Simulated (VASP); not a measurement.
# MnS (Fm-3m) in VASP: single point with PBE+U

Aim: the single point of MnS with PBE+U.

Program: VASP 6.6.1. These are calculated values, not measurements. Logs are shortened: lines on timing, memory, paths and dates and some standing lists are left out, and cuts for length are marked.

### Step 1. The cell of the first run

The structure is cubic, space group Fm-3m (No. 225). The conventional cell has a = 5.209 Å, b = 5.209 Å, c = 5.209 Å, α = 90.00°, β = 90.00°, γ = 90.00°. Mn (site symmetry m-3m) has 6 S at 2.60 Å within 3.4 Å. S (site symmetry m-3m) has 6 Mn at 2.60 Å within 3.4 Å.

### Step 2. Single point, PBE+U, collinear spin, ferromagnetic start

Contents of INCAR:

```
PREC = Accurate ; ENCUT = 520
EDIFF = 1E-7 ; ISMEAR = -1
SIGMA = 0.02 ; LREAL = F
LASPH = T ; NELM = 150
ALGO = Normal ; ISIF = 2
LWAVE = F ; LCHARG = F
ISPIN = 2 ; MAGMOM = 5 5 0 0
LORBIT = 11 ; LMAXMIX = 4
LDAU = T ; LDAUTYPE = 2
LDAUL = 2 -1 ; LDAUU = 3.9 0
LDAUJ = 0 0 ; LDAUPRINT = 1
GGA = PE ; NBANDS = 31
```

Contents of KPOINTS:

```
regular mesh
0
Gamma
  6 6 6
```

Contents of POSCAR:

```
MnS
1.0
    0.0000000000      5.2090000000      5.2090000000
    2.6045000000      0.0000000000      2.6045000000
    2.6045000000      2.6045000000      0.0000000000
Mn S
2 2
Direct
    0.0000000000      0.0000000000      0.0000000000
    0.5000000000      0.0000000000      0.0000000000
    0.2500000000      0.5000000000      0.5000000000
    0.7500000000      0.5000000000      0.5000000000
```

Potentials or basis: VASP PAW PBE potentials, release 64 (Mn_pv, S).

The run is started by

```bash
> cat potpaw_PBE.64/Mn_pv/POTCAR potpaw_PBE.64/S/POTCAR > POTCAR
> mpirun -np 1 vasp_std > vasp.out
```

OUTCAR:

```text
PREC = Accurate
   ENCUT = 520
   EDIFF = 1E-7
   ISMEAR = -1
   LREAL = F
   LASPH = T
   NELM = 150
   ISIF = 2
   ISPIN = 2
   LORBIT = 11
   GGA = PE

 ion  position               nearest neighbor table
   1  0.000  0.000  0.000-   4 2.60   3 2.60   4 2.60   3 2.60   4 2.60   3 2.60
   2  0.500  0.000  0.000-   3 2.60   3 2.60   4 2.60   3 2.60   4 2.60   4 2.60
   3  0.250  0.500  0.500-   1 2.60   1 2.60   2 2.60   1 2.60   2 2.60   2 2.60
   4  0.750  0.500  0.500-   2 2.60   1 2.60   2 2.60   1 2.60   2 2.60   1 2.60

  LATTYP: Found a trigonal (rhomboedric) cell.
 ALAT       =     6.3796960351
 COS(alpha) =     0.8333333333

  Lattice vectors:

 A1 = (   2.6045000000,  -2.6045000000,  -5.2090000000)
 A2 = (   5.2090000000,  -2.6045000000,  -2.6045000000)
 A3 = (   2.6045000000,  -5.2090000000,  -2.6045000000)

Analysis of symmetry for initial positions (statically):
=====================================================================
 Subroutine PRICEL returns following result:

  LATTYP: Found a face centered cubic cell.
 ALAT       =     5.2090000000
[... 12 lines left out ...]
 Subroutine GETGRP returns: Found 12 space group operations
 (whereof 12 operations were pure point group operations)
 out of a pool of 12 trial point group operations.

The static configuration has the point symmetry D_3d.

Analysis of symmetry for dynamics (positions and initial velocities):
=====================================================================
 Subroutine PRICEL returns following result:

  LATTYP: Found a face centered cubic cell.
 ALAT       =     5.2090000000
[... 12 lines left out ...]
 Subroutine GETGRP returns: Found 12 space group operations
 (whereof 12 operations were pure point group operations)
 out of a pool of 12 trial point group operations.

The dynamic configuration has the point symmetry D_3d.

Analysis of structural, dynamic, and magnetic symmetry:
=====================================================================
 Subroutine PRICEL returns following result:

  LATTYP: Found a face centered cubic cell.
 ALAT       =     5.2090000000
[... 12 lines left out ...]
 Subroutine GETGRP returns: Found 12 space group operations
 (whereof 12 operations were pure point group operations)
 out of a pool of 12 trial point group operations.

The overall configuration has the point symmetry D_3d.

 Subroutine INISYM returns: Found 12 space group operations
 (whereof 12 operations are pure point group operations),
 and found     2 'primitive' translations

----------------------------------------------------------------------------------------

                                     Primitive cell

  volume of cell :      35.3348

  direct lattice vectors                    reciprocal lattice vectors
     0.000000000  2.604500000  2.604500000    -0.191975427  0.191975427  0.191975427
     2.604500000  0.000000000  2.604500000     0.191975427 -0.191975427  0.191975427
     2.604500000  2.604500000  0.000000000     0.191975427  0.191975427 -0.191975427

  length of vectors
     3.683319223  3.683319223  3.683319223     0.332511194  0.332511194  0.332511194

  position of ions in fractional coordinates (direct lattice)
     0.000000000  0.000000000  0.000000000
     0.500000000  0.500000000  0.500000000

  ion indices of the primitive-cell ions
   primitive index   ion index
                 1           1
                 2           3
[... 134 lines left out ...]

 occupancies and eigenvectors

  o =  0.0149  v =  0.0000  0.0000  0.0000  0.0000  0.0000 -0.5774  0.5774 -0.0000 -0.5774 -0.0000      0.0000  0.0000  0.0000  0.0000  0.0000  0.0000  0.0000  0.0000  0.0000  0.0000
  o =  0.0149  v =  0.0000  0.0000  0.0000  0.0000  0.0000 -0.6490 -0.7536 -0.0004 -0.1046  0.0003      0.0000  0.0000  0.0000  0.0000  0.0000  0.0000  0.0000  0.0000  0.0000  0.0000
  o =  0.0149  v =  0.0000  0.0000  0.0000  0.0000  0.0000 -0.4954  0.3143 -0.0003  0.8098 -0.0004      0.0000  0.0000  0.0000  0.0000  0.0000  0.0000  0.0000  0.0000  0.0000  0.0000
  o =  0.0768  v =  0.0000  0.0000  0.0000  0.0000  0.0000  0.0000 -0.0004 -0.0034 -0.0004 -1.0000      0.0000  0.0000  0.0000  0.0000  0.0000  0.0000  0.0000  0.0000  0.0000  0.0000
  o =  0.0768  v =  0.0000  0.0000  0.0000  0.0000  0.0000 -0.0004 -0.0002  1.0000  0.0002 -0.0034      0.0000  0.0000  0.0000  0.0000  0.0000  0.0000  0.0000  0.0000  0.0000  0.0000
  o =  0.9335  v =  0.5774 -0.5774  0.0000  0.5774 -0.0000  0.0000  0.0000  0.0000  0.0000  0.0000      0.0000  0.0000  0.0000  0.0000  0.0000  0.0000  0.0000  0.0000  0.0000  0.0000
  o =  0.9335  v =  0.7781  0.1746  0.0004 -0.6034  0.0001  0.0000  0.0000  0.0000  0.0000  0.0000      0.0000  0.0000  0.0000  0.0000  0.0000  0.0000  0.0000  0.0000  0.0000  0.0000
  o =  0.9335  v =  0.2475  0.7976  0.0001  0.5501 -0.0004  0.0000  0.0000  0.0000  0.0000  0.0000      0.0000  0.0000  0.0000  0.0000  0.0000  0.0000  0.0000  0.0000  0.0000  0.0000
  o =  0.9556  v =  0.0003  0.0002 -1.0000 -0.0002  0.0000  0.0000  0.0000  0.0000  0.0000  0.0000      0.0000  0.0000  0.0000  0.0000  0.0000  0.0000  0.0000  0.0000  0.0000  0.0000
  o =  0.9556  v =  0.0000  0.0003  0.0000  0.0003  1.0000  0.0000  0.0000  0.0000  0.0000  0.0000      0.0000  0.0000  0.0000  0.0000  0.0000  0.0000  0.0000  0.0000  0.0000  0.0000

atom =   2  type =  1  l = 2

 onsite density matrix

spin component  1

  0.9335  0.0000 -0.0000 -0.0000  0.0000
  0.0000  0.9335 -0.0000  0.0000  0.0000
 -0.0000 -0.0000  0.9556  0.0000  0.0000
 -0.0000  0.0000  0.0000  0.9335  0.0000
  0.0000  0.0000  0.0000  0.0000  0.9556

spin component  2

  0.0149  0.0000 -0.0000 -0.0000 -0.0000
  0.0000  0.0149 -0.0000  0.0000  0.0000
 -0.0000 -0.0000  0.0768  0.0000 -0.0000
 -0.0000  0.0000  0.0000  0.0149  0.0000
 -0.0000  0.0000 -0.0000  0.0000  0.0768

 occupancies and eigenvectors

  o =  0.0149  v =  0.0000  0.0000  0.0000  0.0000  0.0000 -0.5774  0.5774  0.0000 -0.5774 -0.0000      0.0000  0.0000  0.0000  0.0000  0.0000  0.0000  0.0000  0.0000  0.0000  0.0000
  o =  0.0149  v =  0.0000  0.0000  0.0000  0.0000  0.0000  0.5756  0.7893  0.0004  0.2138 -0.0004      0.0000  0.0000  0.0000  0.0000  0.0000  0.0000  0.0000  0.0000  0.0000  0.0000
  o =  0.0149  v =  0.0000  0.0000  0.0000  0.0000  0.0000  0.5791 -0.2089  0.0004 -0.7880  0.0004      0.0000  0.0000  0.0000  0.0000  0.0000  0.0000  0.0000  0.0000  0.0000  0.0000
  o =  0.0768  v =  0.0000  0.0000  0.0000  0.0000  0.0000  0.0000 -0.0004 -0.0027 -0.0004 -1.0000      0.0000  0.0000  0.0000  0.0000  0.0000  0.0000  0.0000  0.0000  0.0000  0.0000
  o =  0.0768  v =  0.0000  0.0000  0.0000  0.0000  0.0000 -0.0004 -0.0002  1.0000  0.0002 -0.0027      0.0000  0.0000  0.0000  0.0000  0.0000  0.0000  0.0000  0.0000  0.0000  0.0000
  o =  0.9335  v = -0.5774  0.5774 -0.0000 -0.5774  0.0000  0.0000  0.0000  0.0000  0.0000  0.0000      0.0000  0.0000  0.0000  0.0000  0.0000  0.0000  0.0000  0.0000  0.0000  0.0000
  o =  0.9335  v =  0.7154  0.0168  0.0003 -0.6986  0.0002  0.0000  0.0000  0.0000  0.0000  0.0000      0.0000  0.0000  0.0000  0.0000  0.0000  0.0000  0.0000  0.0000  0.0000  0.0000
  o =  0.9335  v =  0.3936  0.8163  0.0002  0.4227 -0.0003  0.0000  0.0000  0.0000  0.0000  0.0000      0.0000  0.0000  0.0000  0.0000  0.0000  0.0000  0.0000  0.0000  0.0000  0.0000
  o =  0.9556  v = -0.0003 -0.0002  1.0000  0.0002 -0.0000  0.0000  0.0000  0.0000  0.0000  0.0000      0.0000  0.0000  0.0000  0.0000  0.0000  0.0000  0.0000  0.0000  0.0000  0.0000
  o =  0.9556  v =  0.0000  0.0003  0.0000  0.0003  1.0000  0.0000  0.0000  0.0000  0.0000  0.0000      0.0000  0.0000  0.0000  0.0000  0.0000  0.0000  0.0000  0.0000  0.0000  0.0000

 number of electron      37.9999977 magnetization       9.9999876

 Free energy of the ion-electron system (eV)
  ---------------------------------------------------
  ext. energy  EPLUGINS =         0.00000000
  ---------------------------------------------------
  free energy    TOTEN  =       -25.93391730 eV

  energy without entropy =      -25.93391728  energy(sigma->0) =      -25.93391729

 E-fermi :   6.7120     XC(G=0): -10.5995

 val. band max:        6.4379875988   @ k =   0.0000   0.5000   0.0000
 cond. band min:       6.9647510187   @ k =   0.0000   0.5000   0.0000
 fundamental gap:      0.5267634199
 Fermi energy:         6.7119845505

 spin component 1

 k-point     1 :       0.0000    0.0000    0.0000
  band No.  band energies     occupation
      1     -44.2754      1.00000
      2     -44.2683      1.00000
      3     -44.2683      1.00000
      4     -44.2676      1.00000
      5     -44.2671      1.00000
      6     -44.2671      1.00000
[... 1625 lines left out ...]
     30      14.7427      0.00000
     31      16.3169      0.00000

 [... further k-points ...]

------------------------ aborting loop because EDIFF is reached ----------------------------------------

  FORCE on cell =-STRESS in cart. coord.  units (eV):
  Direction    XX          YY          ZZ          XY          YZ          ZX
  --------------------------------------------------------------------------------------
  -------------------------------------------------------------------------------------
  Total        1.8698716      1.8698716      1.8698716      0.0053194     -0.0053194      0.0053194
  in kB       42.3925264     42.3925264     42.3925264      0.1205989     -0.1205989      0.1205989
  external PRESSURE =      42.3925264 kB  Pullay stress =       0.0000000 kB

 VOLUME and BASIS-vectors are now :
 -----------------------------------------------------------------------------
  energy-cutoff  :      520.00
  volume of cell :       70.67
      direct lattice vectors                 reciprocal lattice vectors
     0.000000000  5.209000000  5.209000000    -0.095987714  0.095987714  0.095987714
     2.604500000  0.000000000  2.604500000     0.191975427 -0.191975427  0.191975427
     2.604500000  2.604500000  0.000000000     0.191975427  0.191975427 -0.191975427

 POSITION                                       TOTAL-FORCE (eV/Angst)
 -----------------------------------------------------------------------------------
      0.00000      0.00000      0.00000         0.000000     -0.000000     -0.000000
      0.00000      2.60450      2.60450        -0.000000     -0.000000     -0.000000
      2.60450      2.60450      2.60450        -0.000000      0.000000      0.000000
      2.60450      5.20900      5.20900         0.000000      0.000000      0.000000
 -----------------------------------------------------------------------------------
    total drift:                                0.000000      0.000000     -0.000000

  FREE ENERGIE OF THE ION-ELECTRON SYSTEM (eV)
  ---------------------------------------------------
  free  energy   TOTEN  =       -25.9339173026 eV

  energy  without entropy=      -25.9339172768  energy(sigma->0) =      -25.93391729

 total charge

# of ion       s       p       d       tot
------------------------------------------
    1        0.219   6.171   4.893  11.282
    2        0.219   6.171   4.893  11.282
    3        1.321   2.465   0.000   3.786
    4        1.321   2.465   0.000   3.786
--------------------------------------------------
tot          3.079  17.272   9.785  30.136

 magnetization (x)

# of ion       s       p       d       tot
------------------------------------------
    1        0.048   0.038   4.503   4.590
    2        0.048   0.038   4.503   4.590
    3        0.021   0.067   0.000   0.088
    4        0.021   0.067   0.000   0.088
--------------------------------------------------
tot          0.139   0.210   9.006   9.355
```

Run time: 2.1 min. Hardware: 1 thread of Intel Xeon Platinum 8259CL at 2.50GHz (Skylake/Cascade Lake), shared host; peak memory 0.28 GiB.

What came out:

| Property | Result |
| --- | --- |
| Free energy | -25.9339 eV |
| Pressure | 4.2 GPa |
| Band gap on the k mesh | 0.53 eV |
| Net moment | 10.00 μB per cell |
| Site moments | Mn +4.59; S +0.09 μB |
| Valence electrons inside the program's atomic spheres | Mn 11.28; S 3.79 |

Eigenvalues of the final occupation matrices:
```csv
site,spin,trace,eigenvalues
site 1 d,1,4.71,0.93 0.93 0.93 0.96 0.96
site 1 d,2,0.20,0.01 0.01 0.01 0.08 0.08
site 2 d,1,4.71,0.93 0.93 0.93 0.96 0.96
site 2 d,2,0.20,0.01 0.01 0.01 0.08 0.08
```

Caveat: the cell stands under pressure; semilocal functionals underestimate gaps, and a narrow one can read as zero; the run started ferromagnetic, and an antiferromagnetic order may lie lower in energy. A k mesh can miss the band edges.
